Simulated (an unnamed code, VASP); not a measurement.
**BaMn2P2 in two plane-wave programs**

One calculation is typed for both programs; each brings its own data sets and cutoff. How far apart do they land? The cell is taken from a series of runs on this material, whose earlier steps may have relaxed, scaled, displaced or heated it; both programs get it as it stands.

Program: the unnamed code. Level of theory: plane waves, with VASP 6.6.1 beside it; single point at PBE and single point at LDA. Results are calculated unless marked as measured.

## 1. Starting point

The structure is tetragonal, space group I4/mmm (No. 139). The conventional cell has a = 4.037 Å, b = 4.037 Å, c = 13.061 Å, α = 90.00°, β = 90.00°, γ = 90.00°. Ba has 8 P at 3.41 Å nearest. Nearest to Mn lie 4 P at 2.46 Å. Nearest to P lie 4 Mn at 2.46 Å and 4 Ba at 3.41 Å. Farther neighbours are not listed.

## 2. The unnamed code: single point, PBE

The unnamed code runs on its default PAW (the set named soft_2) files.

A single point gives forces, pressure and levels at one fixed geometry, so differences don't come from the geometry; what else differs is listed under the comparison.

Contents of input.yaml:

```yaml
crystal:
  lattice:
    - [-2.0185, 2.0185, 6.5305]
    - [2.0185, -2.0185, 6.5305]
    - [2.0185, 2.0185, -6.5305]
  atoms:
    - { symbol: Ba, position: [0.0, 0.0, 0.0] }
    - { symbol: Mn, position: [0.25, 0.75, 0.5], spin: 4.8 }
    - { symbol: Mn, position: [0.75, 0.25, 0.5], spin: -4.8 }
    - { symbol: P, position: [0.643, 0.643, 0.0] }
    - { symbol: P, position: [0.357, 0.357, 0.0] }
hamiltonian:
  xc: pbe
  pseudopotentials: { kind: paw }
magnetization:
  spin_polarized: true
kpoints:
  mp_grid: { grid: [10, 10, 10] }
scf:
  occupations: { method: gaussian, width: 0.05 }
  n_extra_bands: 11
output:
  forces: true
  stress: true
  eigenvalues: true
  write_density: true
  write_potential: true
  elf: true
  volumetric_format: npy
```

On the command line:

```console
> dft run input.yaml --threads 2 --pin off --max-ram 4608MiB --backend cpu --events-out ev --progress --plain --runs-dir out
```

Numbers of over 12 decimals in the logs are rounded to 6 here.

The log of the run:

```text
basis.fft_grid_basis auto: the FFT boxes are laid along the combinations [[1, -1, 0], [0, 1, 0], [1, 0, 1]] of the cell's own vectors, 5.709, 7.127 and 4.037 Å long. The dense box has 40×48×27 points. Along the cell's own vectors, as sized, it would have 48×48×48, 2.13 times as many. Of the 8 symmetry operations that the crystal satisfies within crystal.symmetry.tolerance (time reversal apart; of a slab, those that k [...]
scf.n_extra_bands = 11 over 25 filled bands (N_el = 50.0): the run solves 36 bands
Engine: dft, aarch64-unknown-linux-gnu
Pseudopotentials: kind: paw
Pseudopotential: Ba, paw, valence charge 10, recommended cutoff 420 eV (normal), Ba.paw
Pseudopotential: Mn, paw, valence charge 15, recommended cutoff 420 eV (normal), Mn.paw
Pseudopotential: P, paw, valence charge 5, recommended cutoff 420 eV (normal), P.paw
Functional definition: PBE
  parameter kappa = 0.804
  parameter beta = 0.066725
  exchange = pbe_x(kappa = kappa, mu = beta*pi^2/3)
  correlation = pbe_c(beta = beta)
Crystal: 5 atoms, lattice volume = 106.430 Å³
Basis set: ecut = 420 eV, 2073 PW (Γ), FFT grids on a1−a2, a2, a1+a3, exchange–correlation on 80×96×54 points (8 copies of the dense FFT grid, shifted against one another)
Bands: 36, of which v1, the nominal top of the filled ones, is band 25 counted from 1 (24 counted from 0)
Symmetry: 8 space group operations
Space group: I-4m2 (ITA 119), of the structure as read, at distance tolerance 4.7e-5 Å
Magnetic group: BNS 139.538 (UNI 1198), of the structure as read, at distance tolerance 4.7e-5 Å
k-points: 102 of 1000 (time reversal used)
Non-local potential: Ba, projectors of the file, l = 0: 3, l = 1: 2, l = 2: 2, l = 3: 2
Non-local potential: Mn, projectors of the file, l = 0: 3, l = 1: 2, l = 2: 3, l = 3: 1
Non-local potential: P, projectors of the file, l = 0: 2, l = 1: 2, l = 2: 2
PAW form: soft (Blöchl's): semilocal exchange-correlation on the pseudo side does not see the compensation charge
PAW one-centre angular grid: Ba, 194 points (default); XC on 64 Gauss nodes
PAW one-centre angular grid: Mn, 590 points (default); XC on 64 Gauss nodes
PAW one-centre angular grid: P, 110 points (default); XC on 64 Gauss nodes
Initial density: superposition of atomic densities (chi_scale 0.1, normalization cell, long waves kept (reshape's long-wave potential 0.04 eV rms))
Starting moments: Σ|m| = 9.6 μB on 2 of 5 sites
Starting magnetic order: antiferromagnet; an inversion exchanges its spin sublattices: spin-degenerate at every k-point
Initial wavefunctions: pseudopotential atomic-orbital guess
Functional: x = pbe(κ = 0.804, μ = 0.219515), c = pbe(β = 0.066725)
SCF iter   1: F=—  HF=-15263.068545 eV  |F-HF|=—  |Δ(HF+E_count)|=         —  Δρ=5.21e-2 (↑5.21e-2 ↓5.21e-2)  dr2=3.67e0  dr2_m=2.29e0  M=0.000 μB ∫|m|=7.664 μB  β_m=0.30  ethr=3.10e-3  ⟨swp⟩=9.9  Hψ=42139  notcnv=0  defer=103
Mixer restart at iter 1: flushing history
preconditioner: auto → Kerker (q_TF=auto, 2.406 Å⁻¹)  [metal: Δε(μ)=0.002 eV  Ē_g=8.451 eV  σ=0.050 eV  W_gap=0.02  n_scr=32 (ndim 8)  ℏωp=20.4 eV  f_vac=0.000  D(μ)=2.06/eV (n_scr^D=10)]
spin=Collinear: Kerker preconditioning applied to the charge; magnetization (m = ρ↑ − ρ↓) channel mixes plain (no charge-response kernel on spin).
SCF iter   2: F=—  HF=-15262.057338 eV  |F-HF|=—  |Δ(HF+E_count)|=    1.01e0  Δρ=2.84e-2 (↑2.84e-2 ↓2.84e-2)  dr2=1.12e0  dr2_m=7.01e-1  M=0.000 μB ∫|m|=7.863 μB  β_m=0.45  ethr=3.10e-3  ⟨swp⟩=3.1  Hψ=11536  notcnv=0  defer=1019
preconditioner: auto → Resta (q_TF=auto, 2.406 Å⁻¹)  ε∞=6.8  [insulator: Δε(μ)=0.059 eV  Ē_g=8.435 eV  σ=0.050 eV  W_gap=0.57  n_scr=32 (ndim 8)  ℏωp=20.4 eV  f_vac=0.000  D(μ)=0.56/eV (n_scr^D=2)  ε∞_Penn≈6.8]
spin=Collinear: Resta preconditioning applied to the charge; magnetization (m = ρ↑ − ρ↓) channel mixes plain (no charge-response kernel on spin).
SCF iter   3: F=—  HF=-15262.201219 eV  |F-HF|=—  |Δ(HF+E_count)|=   1.44e-1  Δρ=1.59e-2 (↑1.59e-2 ↓1.59e-2)  dr2=1.27e-1  dr2_m=2.27e-1  M=-0.000 μB ∫|m|=7.719 μB  β_m=0.59  ethr=2.25e-3  ⟨swp⟩=3.2  Hψ=11345  notcnv=0  defer=1020
SCF iter   4: F=—  HF=-15262.457821 eV  |F-HF|=—  |Δ(HF+E_count)|=   2.57e-1  Δρ=5.14e-3 (↑5.12e-3 ↓5.14e-3)  dr2=4.71e-2  dr2_m=2.15e-2  M=0.000 μB ∫|m|=7.539 μB  β_m=0.80  ethr=2.55e-4  ⟨swp⟩=3.0  Hψ=14402  notcnv=0  defer=1020
SCF iter   5: F=—  HF=-15262.446400 eV  |F-HF|=—  |Δ(HF+E_count)|=   1.14e-2  Δρ=2.68e-3 (↑2.68e-3 ↓2.66e-3)  dr2=2.66e-2  dr2_m=5.11e-4  M=-0.000 μB ∫|m|=7.514 μB  β_m=0.78  ethr=9.41e-5  ⟨swp⟩=2.9  Hψ=13615  notcnv=0  defer=1034
SCF iter   6: F=—  HF=-15262.452229 eV  |F-HF|=—  |Δ(HF+E_count)|=   5.83e-3  Δρ=6.32e-4 (↑5.93e-4 ↓6.32e-4)  dr2=1.42e-3  dr2_m=7.10e-6  M=0.000 μB ∫|m|=7.536 μB  β_m=0.89  ethr=5.31e-5  ⟨swp⟩=2.1  Hψ=10650  notcnv=0  defer=1034
SCF iter   7: F=—  HF=-15262.452782 eV  |F-HF|=—  |Δ(HF+E_count)|=   5.53e-4  Δρ=3.89e-4 (↑3.89e-4 ↓2.64e-4)  dr2=4.33e-4  dr2_m=6.13e-6  M=-0.000 μB ∫|m|=7.541 μB  β_m=0.75  ethr=2.85e-6  ⟨swp⟩=2.1  Hψ=10447  notcnv=0  defer=1034
SCF iter   8: F=—  HF=-15262.452760 eV  |F-HF|=—  |Δ(HF+E_count)|=   2.19e-5  Δρ=1.38e-4 (↑1.05e-4 ↓1.38e-4)  dr2=6.09e-5  dr2_m=8.32e-7  M=0.000 μB ∫|m|=7.541 μB  β_m=0.67  ethr=8.66e-7  ⟨swp⟩=2.2  Hψ=11676  notcnv=0  defer=1034
SCF iter   9: F=—  HF=-15262.452763 eV  |F-HF|=—  |Δ(HF+E_count)|=   3.16e-6  Δρ=2.91e-5 (↑2.33e-5 ↓2.91e-5)  dr2=2.03e-6  dr2_m=1.45e-7  M=-0.000 μB ∫|m|=7.542 μB  β_m=0.84  ethr=1.22e-7  ⟨swp⟩=2.2  Hψ=11821  notcnv=0  defer=1034
SCF iter  10: F=—  HF=-15262.452764 eV  |F-HF|=—  |Δ(HF+E_count)|=   1.05e-6  Δρ=1.07e-5 (↑9.92e-6 ↓1.07e-5)  dr2=4.08e-7  dr2_m=2.76e-8  M=-0.000 μB ∫|m|=7.542 μB  β_m=0.92  ethr=4.06e-9  ⟨swp⟩=2.0  Hψ=12021  notcnv=0  defer=1034
SCF iter  11: F=—  HF=-15262.452764 eV  |F-HF|=—  |Δ(HF+E_count)|=   1.60e-8  Δρ=3.06e-6 (↑2.28e-6 ↓3.06e-6)  dr2=3.23e-8  dr2_m=4.49e-10  M=-0.000 μB ∫|m|=7.542 μB  β_m=0.96  ethr=8.16e-10  ⟨swp⟩=2.4  Hψ=10722  notcnv=0  defer=1034
SCF iter  12: F=-15262.452764 eV  HF=-15262.452764 eV  |F-HF|=2.84e-9  |Δ(HF+E_count)|=   1.18e-9  Δρ=8.20e-7 (↑8.10e-7 ↓8.20e-7)  dr2=3.28e-9  dr2_m=7.21e-12  M=0.000 μB ∫|m|=7.542 μB  ethr=6.46e-11  ⟨swp⟩=16.6  Hψ=69692  notcnv=0
SCF 1 converged in 12 iterations: F = -15262.452764 eV  dr2 = 3.28e-9
  greatest PAW one-centre occupation: 1.001 electrons in one spin orbital (limit 2), on the Mn atom at site 2 (counted from 0), in its partial waves of l = 1
SCF converged after 12 iterations
Magnetization: 0.0000 μB (25.0000 up, 25.0000 down)
Absolute magnetization: 7.5422 μB (∫|ρ↑−ρ↓|, with the PAW one-centre terms)
Spin contamination: 3.6376 ħ² per cell (⟨S²⟩ above its minimum at these occupations)
Per-site moments (μB) at R_I (Å): [(1.0770389893582066e-7, 1.407168), (3.297778, 1.012721), (-3.297779, 1.012721), (1.3156733544968247e-6, 1.012721), (1.3156733544574993e-6, 1.012721)]
Free energy (F): -15262.452764 eV
Harris-Foulkes:  -15262.452764 eV  (|F-HF|=2.84e-9)
Internal energy: -15262.452732 eV  (E = F + TS)
E sigma→0 (E₀):  -15262.452748 eV
Entropy (-TS):   -0.000032 eV (-0.006 meV/atom)
Fermi energy:    10.417979 eV
--- Per-component energies (eV) ---
  E_band       = -609.281181
  E_kinetic    = 913.028604
  E_local      = -6459.096582  (includes V_loc(G=0)·N_el)
  E_nonlocal   = 615.785232
  E_hartree    = 2761.889278
  E_xc         = -517.233400
  E_vxc        = -546.532169  (∫ρ·V_xc dr)
  E_paw        = -8970.026614  (= ΣΔE_a)
  E_vpaw       = -656.245865  (= ΣTr[D̂ρ^β])
  E_aug_tail   = -0.000014  (compensation charges beyond the density's cutoff)
  E_ewald      = -3606.799236
  E_smearing   = -0.000032  (= −TS)
  E_closure    = 0.000000  (closes the sum)
  Σ components = -15262.452764   (vs F -15262.452764, Δ=0.00e0)
--- Forces (eV/Å), atoms counted from 1 ---
  atom   1  Ba    -0.00000000     0.00000000    -0.00000000
  atom   2  Mn    -0.00000000     0.00000000     0.00000000
  atom   3  Mn     0.00000000     0.00000000     0.00000000
  atom   4  P      0.00000000     0.00000000     0.74485144
  atom   5  P     -0.00000000     0.00000000    -0.74485144
  max |Σ_I F_I| component: 1.49e-23 eV/Å
--- Stress (GPa, compression-positive) ---
       -3.915903       0.000000      -0.000000
        0.000000      -3.915903       0.000000
       -0.000000       0.000000      -3.487359
  P = ⅓ Tr σ = -3.7731 GPa (-37.731 kbar)
--- Band table (eV; the first three rows and the last of 204) ---
  k-point 0 ↑: bands = [... 21 lower, 8.1661, 10.2247, 10.2247, 10.3697, 10.7610, 10.8507, 11.7651, 12.3573, ... 7 higher]
  k-point 1 ↑: bands = [... 21 lower, 8.2474, 9.8121, 9.9223, 10.3057, 10.8506, 11.1213, 11.7489, 12.3494, ... 7 higher]
  k-point 2 ↑: bands = [... 21 lower, 8.2757, 9.2276, 9.5102, 10.1217, 10.7895, 11.3470, 11.7451, 11.9970, ... 7 higher]
  k-point 101 ↓: bands = [... 21 lower, 8.6156, 9.1344, 10.2829, 10.2829, 10.6463, 10.7032, 11.7683, 12.0582, ... 7 higher]
```

Wall time 2.8 min (2 threads of Arm Neoverse N1, shared host); peak memory 0.82 GiB.

The column dr2 measures how far the density is from self-consistency, as an energy; F and HF (Harris–Foulkes) agree once it is small.

The run ends at a pressure of -3.77 GPa, with forces up to 0.74 eV/Å.

## 3. VASP: single point, PBE

The same cell, functional, mesh and smearing now go to VASP, with its own data sets and cutoff.

Lines of VASP's logs that name or quote its potential files are left out.

Contents of INCAR:

```
SYSTEM = BaMn2P2
PREC = Accurate
ENCUT = 400
EDIFF = 1E-06
NELM = 100
ISMEAR = 0
SIGMA = 0.05
LREAL = .FALSE.
ALGO = Normal
GGA = PE
NBANDS = 31
ISPIN = 2
MAGMOM = 0 3.3 -3.3 0 0
LASPH = .TRUE.
LMAXMIX = 4
LORBIT = 11
LWAVE = .FALSE.
LCHARG = .FALSE.
KPAR = 2
ISIF = 2
```

Contents of POSCAR:

```
BaMn2P2
1.0
   -2.0185000000      2.0185000000      6.5305000000
    2.0185000000     -2.0185000000      6.5305000000
    2.0185000000      2.0185000000     -6.5305000000
Ba Mn P
1 2 2
Direct
    0.0000000000      0.0000000000      0.0000000000
    0.2500000000      0.7500000000      0.5000000000
    0.7500000000      0.2500000000      0.5000000000
    0.6430000000      0.6430000000      0.0000000000
    0.3570000000      0.3570000000      0.0000000000
```

Contents of KPOINTS:

```
Automatic mesh
0
Gamma
10 10 10
0 0 0
```

The projector-augmented-wave data sets are Ba_sv, Mn_pv and P (PBE family, release 64).

On the command line:

```console
> mpirun -np 2 vasp_std
```

The log of the run:

```text
[banner, memory and clock lines left out]
running    2 mpi-ranks, on    1 nodes
 distrk:  each k-point on    1 cores,    2 groups
 distr:  one band on    1 cores,    1 groups

 POSCAR found type information on POSCAR BaMnP
 POSCAR found :  3 types and       5 ions
 LDA part: xc-table for (Slater+PW92), standard interpolation
 POSCAR, INCAR and KPOINTS ok, starting setup
 FFT: planning ... GRIDC
 FFT: planning ... GRID_SOFT
 FFT: planning ... GRID
 WAVECAR not read
 entering main loop
       N       E                     dE             d eps       ncg     rms          rms(c)
DAV:   1     0.388844264737E+03    0.38884E+03   -0.21194E+04 13928   0.125E+03
DAV:   2    -0.931310234791E+01   -0.39816E+03   -0.37989E+03 13791   0.364E+02
DAV:   3    -0.380268220981E+02   -0.28714E+02   -0.27657E+02 16392   0.101E+02
DAV:   4    -0.389393447079E+02   -0.91252E+00   -0.90488E+00 16850   0.163E+01
DAV:   5    -0.389685169826E+02   -0.29172E-01   -0.29156E-01 17194   0.270E+00    0.213E+01
DAV:   6    -0.482369251233E+02   -0.92684E+01   -0.12385E+02 16438   0.788E+01    0.469E+01
DAV:   7    -0.336552177707E+02    0.14582E+02   -0.73290E+01 15515   0.638E+01    0.109E+01
DAV:   8    -0.344068371943E+02   -0.75162E+00   -0.46741E+00 14882   0.101E+01    0.615E+00
DAV:   9    -0.344304074453E+02   -0.23570E-01   -0.73384E-01 18005   0.617E+00    0.346E+00
DAV:  10    -0.344574968282E+02   -0.27089E-01   -0.61222E-01 18246   0.597E+00    0.211E+00
DAV:  11    -0.344635197914E+02   -0.60230E-02   -0.74489E-02 14202   0.217E+00    0.104E+00
DAV:  12    -0.344652102928E+02   -0.16905E-02   -0.25719E-02 18351   0.115E+00    0.257E-01
DAV:  13    -0.344654337939E+02   -0.22350E-03   -0.41671E-03 16471   0.422E-01    0.112E-01
DAV:  14    -0.344654786452E+02   -0.44851E-04   -0.15613E-04 15612   0.780E-02    0.935E-02
DAV:  15    -0.344654930796E+02   -0.14434E-04   -0.13388E-04 16584   0.698E-02    0.261E-02
DAV:  16    -0.344654964545E+02   -0.33749E-05   -0.16703E-05 16039   0.270E-02    0.127E-02
DAV:  17    -0.344654966466E+02   -0.19215E-06   -0.18789E-06 11393   0.929E-03
   1 F= -.34465497E+02 E0= -.34465472E+02  d E =-.494771E-04  mag=    -0.0000
```

Parts of OUTCAR (step 3):

```text
ion  position               nearest neighbor table
   1  0.000  0.000  0.000-   4 3.41   4 3.41   4 3.41   5 3.41   4 3.41   5 3.41   5 3.41   5 3.41
                             2 3.84   3 3.84   3 3.84   2 3.84   3 3.84   2 3.84   2 3.84   3 3.84
   2  0.250  0.750  0.500-   5 2.46   4 2.46   5 2.46   4 2.46   3 2.85   3 2.85   3 2.85   3 2.85
                             1 3.84   1 3.84   1 3.84   1 3.84
   3  0.750  0.250  0.500-   5 2.46   4 2.46   5 2.46   4 2.46   2 2.85   2 2.85   2 2.85   2 2.85
                             1 3.84   1 3.84   1 3.84   1 3.84
   4  0.643  0.643  0.000-   2 2.46   3 2.46   2 2.46   3 2.46   1 3.41   1 3.41   1 3.41   1 3.41

  LATTYP: Found a body centered tetragonal cell.
 ALAT       =     4.0370000000
 C/A-ratio  =     3.2353232598

 Subroutine GETGRP returns: Found 16 space group operations
 (whereof 16 operations were pure point group operations)

The static configuration has the point symmetry D_4h.

 Found    102 irreducible k-points:

   k-points           NKPTS =    102   k-points in BZ     NKDIM =    102   number of bands    NBANDS=     31

   dimension x,y,z NGX =    48 NGY =   48 NGZ =   48
   dimension x,y,z NGXF=    96 NGYF=   96 NGZF=   96

   ENCUT  =  400.0 eV  29.40 Ry    5.42 a.u.  11.62 11.62 11.62*2*pi/ulx,y,z

   NELECT =      46.0000    total number of electrons

 k-points in reciprocal lattice and weights: Automatic mesh
   0.00000000  0.00000000  0.00000000       0.001
   0.10000000 -0.00000000  0.00000000       0.008
   0.20000000 -0.00000000  0.00000000       0.008
   0.30000000 -0.00000000  0.00000000       0.008
   0.40000000 -0.00000000  0.00000000       0.008
   0.50000000 -0.00000000  0.00000000       0.004
   0.10000000  0.10000000  0.00000000       0.008
   0.20000000  0.10000000  0.00000000       0.016
   0.30000000  0.10000000  0.00000000       0.016
[...]
-0.40000000 -0.40000000  0.40000000       0.002
   0.50000000  0.50000000  0.50000000       0.001

 average (electrostatic) potential at core
       1 -34.7351       2 -69.2622       3 -69.2622       4 -82.6475       5 -82.6475

 E-fermi :   5.5922

 spin component 1
 k-point     1 :       0.0000    0.0000    0.0000
  band No.  band energies     occupation
    ...
     19       3.1278      1.00000
     20       3.3403      1.00000
     21       5.4090      1.00000
     22       5.4090      1.00000
     23       5.5519      0.87273
     24       5.9558      0.00000
     25       5.9937      0.00000
     26       6.9395      0.00000
     27       7.6049      0.00000
     28       7.9785      0.00000
    ...

 k-point     2 :       0.1000   -0.0000    0.0000
  band No.  band energies     occupation
    ...
     19       3.2397      1.00000
     20       3.3947      1.00000
     21       5.0538      1.00000
     22       5.3551      1.00000
     23       5.4972      0.99639
     24       5.9855      0.00000
     25       6.2123      0.00000
     26       6.9300      0.00000
     27       7.5320      0.00000
     28       7.9140      0.00000
    ...

 k-point     3 :       0.2000   -0.0000    0.0000
  band No.  band energies     occupation
    ...
     19       3.4365      1.00000
     20       3.4633      1.00000
     21       4.5463      1.00000
     22       5.2007      1.00000
     23       5.2753      1.00000
     24       6.1422      0.00000
     25       6.3626      0.00000
     26       6.9362      0.00000
     27       7.5294      0.00000
     28       7.6447      0.00000
    ...

 k-point     4 :       0.3000   -0.0000    0.0000
  band No.  band energies     occupation
    ...
     19       3.4146      1.00000
     20       3.7200      1.00000
     21       4.1849      1.00000
     22       4.9780      1.00000
     23       5.0211      1.00000
     24       6.2005      0.00000
     25       6.3860      0.00000
     26       6.9534      0.00000
     27       7.4219      0.00000
     28       7.5096      0.00000
    ...

 k-point     5 :       0.4000   -0.0000    0.0000
  band No.  band energies     occupation
    ...
     19       3.3240      1.00000
     20       3.9548      1.00000
     21       3.9680      1.00000
     22       4.7427      1.00000
     23       4.8785      1.00000
     24       6.1118      0.00000
     25       6.4786      0.00000
     26       6.8583      0.00000
     27       7.3399      0.00000
     28       7.4909      0.00000
    ...

 k-point     6 :       0.5000   -0.0000    0.0000
  band No.  band energies     occupation
    ...
     19       3.2452      1.00000
     20       3.8485      1.00000
     21       4.1031      1.00000
     22       4.6111      1.00000
     23       4.8557      1.00000
     24       6.0737      0.00000
     25       6.5063      0.00000
     26       6.7940      0.00000
     27       7.2476      0.00000
     28       7.6007      0.00000
    ...

  Total       -2.5074174     -2.5074174     -2.3087509      0.0000000     -0.0000000      0.0000000
  in kB      -37.7462046    -37.7462046    -34.7555155      0.0000000     -0.0000000      0.0000000
  external PRESSURE =     -36.7493082 kB  Pullay stress =       0.0000000 kB

  energy-cutoff  :      400.00
  volume of cell :      106.43
      direct lattice vectors                 reciprocal lattice vectors
    -2.018500000  2.018500000  6.530500000     0.000000000  0.247708695  0.076563816
     2.018500000 -2.018500000  6.530500000     0.247708695  0.000000000  0.076563816
     2.018500000  2.018500000 -6.530500000     0.247708695  0.247708695  0.000000000

 POSITION                                       TOTAL-FORCE (eV/Angst)
 -----------------------------------------------------------------------------------
      0.00000      0.00000      0.00000        -0.000000     -0.000000     -0.000000
      2.01850     -0.00000      3.26525        -0.000000     -0.000000     -0.000000
     -0.00000      2.01850      3.26525        -0.000000     -0.000000     -0.000000
      0.00000      0.00000      8.39822        -0.000000     -0.000000      0.779784
      0.00000      0.00000      4.66278         0.000000      0.000000     -0.779784
 -----------------------------------------------------------------------------------
    total drift:                                0.000000     -0.000000      0.000000

  FREE ENERGIE OF THE ION-ELECTRON SYSTEM (eV)
  ---------------------------------------------------
  free  energy   TOTEN  =       -34.4654966466 eV

  energy  without entropy=      -34.4654471695  energy(sigma->0) =      -34.46547191

 total charge
# of ion       s       p       d       tot
------------------------------------------
    1        2.008   5.598   0.305   7.911
    2        0.286   6.263   5.007  11.555
    3        0.286   6.263   5.007  11.555
    4        1.025   1.488   0.000   2.513
    5        1.025   1.488   0.000   2.513
--------------------------------------------------
tot          4.629  21.099  10.318  36.047

 magnetization (x)
# of ion       s       p       d       tot
------------------------------------------
    1        0.000   0.000   0.000   0.000
    2        0.040   0.053   3.323   3.416
    3       -0.040  -0.053  -3.323  -3.416
    4        0.000   0.000   0.000   0.000
    5        0.000   0.000   0.000   0.000
--------------------------------------------------
tot          0.000   0.000   0.000   0.000

[... 1 further part left out ...]
```

The magnetic state follows from one typed start and may not be the lowest. The gap is under twice the smearing width, so the edge states are partly filled and the run can't tell a small gap from a semimetal.

[end of part 1 of 2]

[Lines on the potential files, build, host, timing and source positions are cut from VASP's logs without a mark.]

[Logs are printed without paths, hosts, clocks, repeated set-up lines and the standing remarks that a program may print on its own settings, such as how far it seeks lower states.]

[Hosts, paths, dates, database ids (printed as entryN), source tags and the programs' standing remarks are cut or masked in the printed files.]
